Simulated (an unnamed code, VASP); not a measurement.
# Mn2Ga2S5: VASP beside the unnamed code

One calculation is typed for both programs; each brings its own data sets and cutoff. How far apart do they land? The cell is taken from a series of VASP runs on this material, whose earlier steps may have relaxed, scaled or displaced it; both programs get it as it stands.

Calculated with the unnamed code; plane waves, with VASP 6.6.1 beside it; single point at PBE, DFT+U.

**1. Set-up**

It takes space group P-3m1 (No. 164, trigonal). Conventional cell: a = 3.728 Å, b = 3.728 Å, c = 15.333 Å, α = 90.00°, β = 90.00°, γ = 120.00°. Nearest to Mn lie 6 S at 2.52 to 2.63 Å. Ga has 4 S at 2.23 to 2.38 Å nearest. Nearest to S lie 6 Mn at 2.63 Å. Nearest to S lie 1 Ga at 2.23 Å and 3 Mn at 2.52 Å. S has 3 Ga at 2.38 Å nearest. Farther neighbours and most contacts between anions are not listed.

Coordinates:

```
Mn Ga S
1.0
     3.72795    0.00000    0.00000
    -1.86398    3.22850    0.00000
     0.00000    0.00000   15.33346
Mn Ga S
2 2 5
Cartesian
  0.0000 2.1523 6.1625
  1.8640 1.0762 9.1710
  0.0000 2.1523 12.7054
  1.8640 1.0762 2.6281
  0.0000 0.0000 7.6667
  0.0000 2.1523 10.4744
  1.8640 1.0762 4.8590
  0.0000 2.1523 1.6237
  1.8640 1.0762 13.7098
```

**2. VASP: single point, PBE, DFT+U**

With cell and atoms fixed, the geometry can't cause a difference; cores, projectors, grids and the points listed under the comparison can.

Lines of VASP's logs that name or quote its potential files are left out.

Contents of INCAR:

```
SYSTEM = Mn2Ga2S5
PREC = Normal
ENCUT = 350
EDIFF = 1E-06
NELM = 150
ISMEAR = -1
SIGMA = 0.02
LREAL = .FALSE.
ALGO = Normal
GGA = PE
NBANDS = 50
ISPIN = 2
MAGMOM = 4.5 -4.5 0 0 0 0 0 0 0
LDAU = .TRUE.
LDAUTYPE = 2
LDAUL = 2 -1 -1
LDAUU = 4 0 0
LDAUJ = 0 0 0
LDAUPRINT = 1
LASPH = .TRUE.
LMAXMIX = 4
LORBIT = 11
LWAVE = .FALSE.
LCHARG = .TRUE.
KPAR = 4
AMIX = 0.2
BMIX = 1E-04
AMIX_MAG = 0.8
BMIX_MAG = 1E-04
```

Contents of POSCAR:

```
Mn2Ga2S5
1.0
    3.7279544901      0.0000000000      0.0000000000
   -1.8639772451      3.2285032926      0.0000000000
    0.0000000000      0.0000000000     15.3334560000
Mn Ga S
2 2 5
Direct
    0.3333333300      0.6666666700      0.4018990000
    0.6666666700      0.3333333300      0.5981010000
    0.3333333300      0.6666666700      0.8286040000
    0.6666666700      0.3333333300      0.1713960000
    0.0000000000      0.0000000000      0.5000000000
    0.3333333300      0.6666666700      0.6831100000
    0.6666666700      0.3333333300      0.3168900000
    0.3333333300      0.6666666700      0.1058920000
    0.6666666700      0.3333333300      0.8941080000
```

Contents of KPOINTS:

```
Automatic mesh
0
Gamma
8 8 2
0 0 0
```

The projector-augmented-wave data sets are Mn_pv, Ga_d and S (PBE family, release 64).

Run with:

```bash
mpirun -np 4 vasp_std
```

Numbers of over 12 decimals in the logs are rounded to 6 here.

The program printed:

```text
[banner, memory and clock lines left out]
running    4 mpi-ranks, on    1 nodes
 distrk:  each k-point on    1 cores,    4 groups
 distr:  one band on    1 cores,    1 groups

 POSCAR found type information on POSCAR MnGaS
 POSCAR found :  3 types and       9 ions
 LDA part: xc-table for (Slater+PW92), standard interpolation
 POSCAR, INCAR and KPOINTS ok, starting setup
 FFT: planning ... GRIDC
 FFT: planning ... GRID_SOFT
 FFT: planning ... GRID
 WAVECAR not read
 entering main loop
       N       E                     dE             d eps       ncg     rms          rms(c)
DAV:   1     0.775288608976E+03    0.77529E+03   -0.32695E+04  4734   0.164E+03
DAV:   2     0.788568372946E+02   -0.69643E+03   -0.66323E+03  4194   0.503E+02
DAV:   3    -0.396698955412E+02   -0.11853E+03   -0.11484E+03  5096   0.166E+02
DAV:   4    -0.475286180070E+02   -0.78587E+01   -0.77887E+01  4820   0.455E+01
DAV:   5    -0.478512005300E+02   -0.32258E+00   -0.32192E+00  5376   0.914E+00    0.196E+01
DAV:   6    -0.478014320966E+02    0.49768E-01   -0.78692E+00  5224   0.263E+01    0.174E+01
DAV:   7    -0.475445892270E+02    0.25684E+00   -0.34858E+00  5446   0.155E+01    0.142E+01
DAV:   8    -0.475495990071E+02   -0.50098E-02   -0.15824E+00  4896   0.833E+00    0.933E+00
DAV:   9    -0.475565293508E+02   -0.69303E-02   -0.75909E-01  4974   0.772E+00    0.525E+00
DAV:  10    -0.475539133031E+02    0.26160E-02   -0.16975E-01  4762   0.372E+00    0.266E+00
DAV:  11    -0.475504643143E+02    0.34490E-02   -0.49387E-02  5448   0.214E+00    0.887E-01
DAV:  12    -0.475388344662E+02    0.11630E-01   -0.43979E-02  5630   0.160E+00    0.472E-01
DAV:  13    -0.475392365813E+02   -0.40212E-03   -0.23855E-02  4726   0.877E-01    0.272E-01
DAV:  14    -0.475393335109E+02   -0.96930E-04   -0.15782E-03  5052   0.270E-01    0.233E-01
DAV:  15    -0.475394234340E+02   -0.89923E-04   -0.53808E-04  5544   0.146E-01    0.152E-01
DAV:  16    -0.475394293626E+02   -0.59286E-05   -0.26416E-04  5196   0.115E-01    0.584E-02
DAV:  17    -0.475394349885E+02   -0.56259E-05   -0.89258E-05  4840   0.539E-02    0.193E-02
DAV:  18    -0.475394355130E+02   -0.52444E-06   -0.17264E-05  4332   0.216E-02    0.185E-02
DAV:  19    -0.475394360716E+02   -0.55867E-06   -0.18299E-06  3306   0.717E-03
   1 F= -.47539436E+02 E0= -.47539436E+02  d E =-.116899E-06  mag=    -0.0000
```

OUTCAR, selected parts (step 2):

```text
ion  position               nearest neighbor table
   1  0.333  0.667  0.402-   7 2.52   7 2.52   7 2.52   5 2.63   5 2.63   5 2.63
   2  0.667  0.333  0.598-   6 2.52   6 2.52   6 2.52   5 2.63   5 2.63   5 2.63
   3  0.333  0.667  0.829-   6 2.23   9 2.38   9 2.38   9 2.38
   4  0.667  0.333  0.171-   7 2.23   8 2.38   8 2.38   8 2.38
   5  0.000  0.000  0.500-   1 2.63   2 2.63   2 2.63   1 2.63   2 2.63   1 2.63
   6  0.333  0.667  0.683-   3 2.23   2 2.52   2 2.52   2 2.52
   7  0.667  0.333  0.317-   4 2.23   1 2.52   1 2.52   1 2.52
   8  0.333  0.667  0.106-   4 2.38   4 2.38   4 2.38
   9  0.667  0.333  0.894-   3 2.38   3 2.38   3 2.38

  LATTYP: Found a hexagonal cell.
 ALAT       =     3.7279544901
 C/A-ratio  =     4.1131017132

 Subroutine GETGRP returns: Found 12 space group operations
 (whereof 12 operations were pure point group operations)

The static configuration has the point symmetry D_3d.

 Found     20 irreducible k-points:

   k-points           NKPTS =     20   k-points in BZ     NKDIM =     20   number of bands    NBANDS=     50

   dimension x,y,z NGX =    18 NGY =   18 NGZ =   70
   dimension x,y,z NGXF=    36 NGYF=   36 NGZF=  140

   ENCUT  =  350.0 eV  25.72 Ry    5.07 a.u.   5.69  5.69 23.39*2*pi/ulx,y,z

   NELECT =      82.0000    total number of electrons

 k-points in reciprocal lattice and weights: Automatic mesh
   0.00000000  0.00000000  0.00000000       0.008
   0.12500000  0.00000000  0.00000000       0.047
   0.25000000  0.00000000  0.00000000       0.047
   0.37500000 -0.00000000  0.00000000       0.047
   0.50000000  0.00000000  0.00000000       0.023
   0.12500000  0.12500000  0.00000000       0.047
   0.25000000  0.12500000  0.00000000       0.094
   0.37500000  0.12500000  0.00000000       0.094
   0.25000000  0.25000000  0.00000000       0.047
[...]
0.25000000  0.25000000  0.50000000       0.047
   0.37500000  0.25000000  0.50000000       0.047

atom =   1  type =  1  l = 2

 onsite density matrix

spin component  1

  0.9352  0.0000  0.0000  0.0100 -0.0000
  0.0000  0.9466  0.0000 -0.0000  0.0100
  0.0000  0.0000  0.9275  0.0000  0.0000
  0.0100 -0.0000  0.0000  0.9466 -0.0000
 -0.0000  0.0100  0.0000 -0.0000  0.9352

spin component  2

  0.0429  0.0000  0.0000  0.0368  0.0000
  0.0000  0.0671  0.0000 -0.0000  0.0368
  0.0000  0.0000  0.0129  0.0000  0.0000
  0.0368 -0.0000  0.0000  0.0671 -0.0000
  0.0000  0.0368  0.0000 -0.0000  0.0429

 occupancies and eigenvectors

  o =  0.0129  v =  0.0000  0.0000  0.0000  0.0000  0.0000 -0.0000  0.0000  1.0000  0.0000 -0.0000      0.0000  0.0000  0.0000  0.0000  0.0000  0.0000  0.0000  0.0000  0.0000  0.0000
  o =  0.0162  v =  0.0000  0.0000  0.0000  0.0000  0.0000 -0.6750  0.3242 -0.0000  0.4889 -0.4475      0.0000  0.0000  0.0000  0.0000  0.0000  0.0000  0.0000  0.0000  0.0000  0.0000
  o =  0.0162  v =  0.0000  0.0000  0.0000  0.0000  0.0000  0.4475  0.4889  0.0000 -0.3242 -0.6750      0.0000  0.0000  0.0000  0.0000  0.0000  0.0000  0.0000  0.0000  0.0000  0.0000
  o =  0.0938  v =  0.0000  0.0000  0.0000  0.0000  0.0000 -0.4889 -0.4476 -0.0000 -0.6749 -0.3242      0.0000  0.0000  0.0000  0.0000  0.0000  0.0000  0.0000  0.0000  0.0000  0.0000
  o =  0.0938  v =  0.0000  0.0000  0.0000  0.0000  0.0000  0.3242 -0.6749  0.0000  0.4476 -0.4889      0.0000  0.0000  0.0000  0.0000  0.0000  0.0000  0.0000  0.0000  0.0000  0.0000
  o =  0.9275  v = -0.0000  0.0000  1.0000  0.0000 -0.0000  0.0000  0.0000  0.0000  0.0000  0.0000      0.0000  0.0000  0.0000  0.0000  0.0000  0.0000  0.0000  0.0000  0.0000  0.0000
  o =  0.9294  v = -0.7205  0.2778 -0.0000  0.4190 -0.4777  0.0000  0.0000  0.0000  0.0000  0.0000      0.0000  0.0000  0.0000  0.0000  0.0000  0.0000  0.0000  0.0000  0.0000  0.0000
  o =  0.9294  v =  0.4777  0.4190  0.0000 -0.2778 -0.7205  0.0000  0.0000  0.0000  0.0000  0.0000      0.0000  0.0000  0.0000  0.0000  0.0000  0.0000  0.0000  0.0000  0.0000  0.0000
  o =  0.9525  v = -0.4190 -0.4777 -0.0000 -0.7205 -0.2778  0.0000  0.0000  0.0000  0.0000  0.0000      0.0000  0.0000  0.0000  0.0000  0.0000  0.0000  0.0000  0.0000  0.0000  0.0000
  o =  0.9525  v =  0.2778 -0.7205  0.0000  0.4777 -0.4190  0.0000  0.0000  0.0000  0.0000  0.0000      0.0000  0.0000  0.0000  0.0000  0.0000  0.0000  0.0000  0.0000  0.0000  0.0000

atom =   2  type =  1  l = 2

 onsite density matrix

spin component  1

  0.0429  0.0000  0.0000  0.0368  0.0000
  0.0000  0.0671  0.0000 -0.0000  0.0368
  0.0000  0.0000  0.0129  0.0000  0.0000
  0.0368 -0.0000  0.0000  0.0671 -0.0000
[...]
o =  0.0938  v =  0.3242 -0.6750  0.0000  0.4475 -0.4889  0.0000  0.0000  0.0000  0.0000  0.0000      0.0000  0.0000  0.0000  0.0000  0.0000  0.0000  0.0000  0.0000  0.0000  0.0000
  o =  0.9275  v =  0.0000  0.0000  0.0000  0.0000  0.0000 -0.0000  0.0000  1.0000  0.0000 -0.0000      0.0000  0.0000  0.0000  0.0000  0.0000  0.0000  0.0000  0.0000  0.0000  0.0000
  o =  0.9294  v =  0.0000  0.0000  0.0000  0.0000  0.0000 -0.7205  0.2778 -0.0000  0.4190 -0.4777      0.0000  0.0000  0.0000  0.0000  0.0000  0.0000  0.0000  0.0000  0.0000  0.0000
  o =  0.9294  v =  0.0000  0.0000  0.0000  0.0000  0.0000  0.4777  0.4190  0.0000 -0.2778 -0.7205      0.0000  0.0000  0.0000  0.0000  0.0000  0.0000  0.0000  0.0000  0.0000  0.0000
  o =  0.9525  v =  0.0000  0.0000  0.0000  0.0000  0.0000 -0.4190 -0.4777 -0.0000 -0.7205 -0.2778      0.0000  0.0000  0.0000  0.0000  0.0000  0.0000  0.0000  0.0000  0.0000  0.0000
  o =  0.9525  v =  0.0000  0.0000  0.0000  0.0000  0.0000  0.2778 -0.7205  0.0000  0.4777 -0.4190      0.0000  0.0000  0.0000  0.0000  0.0000  0.0000  0.0000  0.0000  0.0000  0.0000

 average (electrostatic) potential at core
       1 -69.6534       2 -69.6534       3 -66.4997       4 -66.4997       5 -86.0383
       6 -86.3620       7 -86.3620       8 -87.6626       9 -87.6626

 E-fermi :   4.8705

 spin component 1
 k-point     1 :       0.0000    0.0000    0.0000
  band No.  band energies     occupation
    ...
     37       3.2701      1.00000
     38       3.8502      1.00000
     39       3.8502      1.00000
     40       4.6192      1.00000
     41       4.6192      1.00000
     42       5.0934      0.00001
     43       5.6056      0.00000
     44       7.8142      0.00000
     45       7.8880      0.00000
     46       7.8880      0.00000
    ...

 k-point     2 :       0.1250    0.0000    0.0000
  band No.  band energies     occupation
    ...
     37       3.1936      1.00000
     38       3.3110      1.00000
     39       3.6765      1.00000
     40       4.0973      1.00000
     41       4.5291      1.00000
     42       5.8845      0.00000
     43       6.2322      0.00000
     44       7.7193      0.00000
     45       7.9596      0.00000
     46       8.0771      0.00000
    ...

 k-point     3 :       0.2500    0.0000    0.0000
  band No.  band energies     occupation
    ...
     37       2.7928      1.00000
     38       2.8582      1.00000
     39       3.2516      1.00000
     40       3.6411      1.00000
     41       4.3872      1.00000
     42       6.3323      0.00000
     43       6.4280      0.00000
     44       7.3133      0.00000
     45       7.8203      0.00000
     46       8.0833      0.00000
    ...

 k-point     4 :       0.3750   -0.0000    0.0000
  band No.  band energies     occupation
    ...
     37       2.3358      1.00000
     38       2.5489      1.00000
     39       2.8948      1.00000
     40       3.6023      1.00000
     41       4.3000      1.00000
     42       5.9224      0.00000
     43       6.2057      0.00000
     44       6.9589      0.00000
     45       7.4172      0.00000
     46       7.8784      0.00000
    ...

 k-point     5 :       0.5000    0.0000    0.0000
  band No.  band energies     occupation
    ...
     37       1.9896      1.00000
     38       2.3646      1.00000
     39       2.7982      1.00000
     40       3.6582      1.00000
     41       4.2731      1.00000
     42       5.7231      0.00000
     43       6.0985      0.00000
     44       6.8869      0.00000
     45       7.1250      0.00000
     46       7.6498      0.00000
    ...

 k-point     6 :       0.1250    0.1250    0.0000
  band No.  band energies     occupation
    ...
     37       2.7262      1.00000
     38       3.0814      1.00000
     39       3.1978      1.00000
     40       3.9183      1.00000
     41       4.2299      1.00000
     42       6.5841      0.00000
     43       6.7562      0.00000
     44       7.7534      0.00000
     45       7.8892      0.00000
     46       8.0426      0.00000
    ...

  Total        1.7877463      1.7877463      1.0078989     -0.0000000      0.0000000     -0.0000000
  in kB       15.5204599     15.5204599      8.7501533     -0.0000000      0.0000000     -0.0000000
  external PRESSURE =      13.2636910 kB  Pullay stress =       0.0000000 kB

  energy-cutoff  :      350.00
  volume of cell :      184.55
      direct lattice vectors                 reciprocal lattice vectors
     3.727954490  0.000000000  0.000000000     0.268243618  0.154870525  0.000000000
    -1.863977245  3.228503293  0.000000000     0.000000000  0.309741050  0.000000000
     0.000000000  0.000000000 15.333456000     0.000000000  0.000000000  0.065216870

 POSITION                                       TOTAL-FORCE (eV/Angst)
 -----------------------------------------------------------------------------------
     -0.00000      2.15234      6.16250         0.000000     -0.000000      0.189392
      1.86398      1.07617      9.17096        -0.000000     -0.000000     -0.189392
     -0.00000      2.15234     12.70536         0.000000      0.000000     -0.281130
      1.86398      1.07617      2.62809        -0.000000     -0.000000      0.281130
      0.00000      0.00000      7.66673         0.000000     -0.000000      0.000000
     -0.00000      2.15234     10.47444        -0.000000      0.000000      0.600423
      1.86398      1.07617      4.85902         0.000000      0.000000     -0.600423
     -0.00000      2.15234      1.62369        -0.000000     -0.000000      0.020214
      1.86398      1.07617     13.70977         0.000000     -0.000000     -0.020214
 -----------------------------------------------------------------------------------
    total drift:                                0.000000     -0.000000      0.000000

  FREE ENERGIE OF THE ION-ELECTRON SYSTEM (eV)
  ---------------------------------------------------
  free  energy   TOTEN  =       -47.5394360716 eV

  energy  without entropy=      -47.5394359547  energy(sigma->0) =      -47.53943601

 total charge
# of ion       s       p       d       tot
------------------------------------------
    1        0.225   6.183   4.906  11.314
    2        0.225   6.183   4.906  11.314
    3        0.827   0.723  10.043  11.592
    4        0.827   0.723  10.043  11.592
    5        1.324   2.443   0.000   3.767
    6        1.327   2.450   0.000   3.776
    7        1.327   2.450   0.000   3.776
    8        1.344   2.364   0.000   3.707
    9        1.344   2.364   0.000   3.707
--------------------------------------------------
tot          8.768  25.881  29.897  64.546

 magnetization (x)
# of ion       s       p       d       tot
------------------------------------------
    1        0.031   0.027   4.449   4.507
    2       -0.031  -0.027  -4.449  -4.507
    3       -0.008  -0.008  -0.002  -0.018
    4        0.008   0.008   0.002   0.018
    5        0.000   0.000   0.000   0.000
    6       -0.012  -0.016   0.000  -0.029
    7        0.012   0.016   0.000   0.029
    8        0.001   0.012   0.000   0.013
    9       -0.001  -0.012   0.000  -0.013
--------------------------------------------------
tot          0.000   0.000   0.000   0.000

[... 1 further part left out ...]
```

The run ends at a pressure of 1.33 GPa, with forces up to 0.60 eV/Å.

[end of part 1 of 2]

[Lines on the potential files, build, host, timing and source positions are cut from VASP's logs without a mark.]

[Logs are printed without paths, hosts, clocks, repeated set-up lines and the standing remarks that a program may print on its own settings, such as how far it seeks lower states.]

[Hosts, paths, dates, database ids (printed as entryN), source tags and the programs' standing remarks are cut or masked in the printed files.]
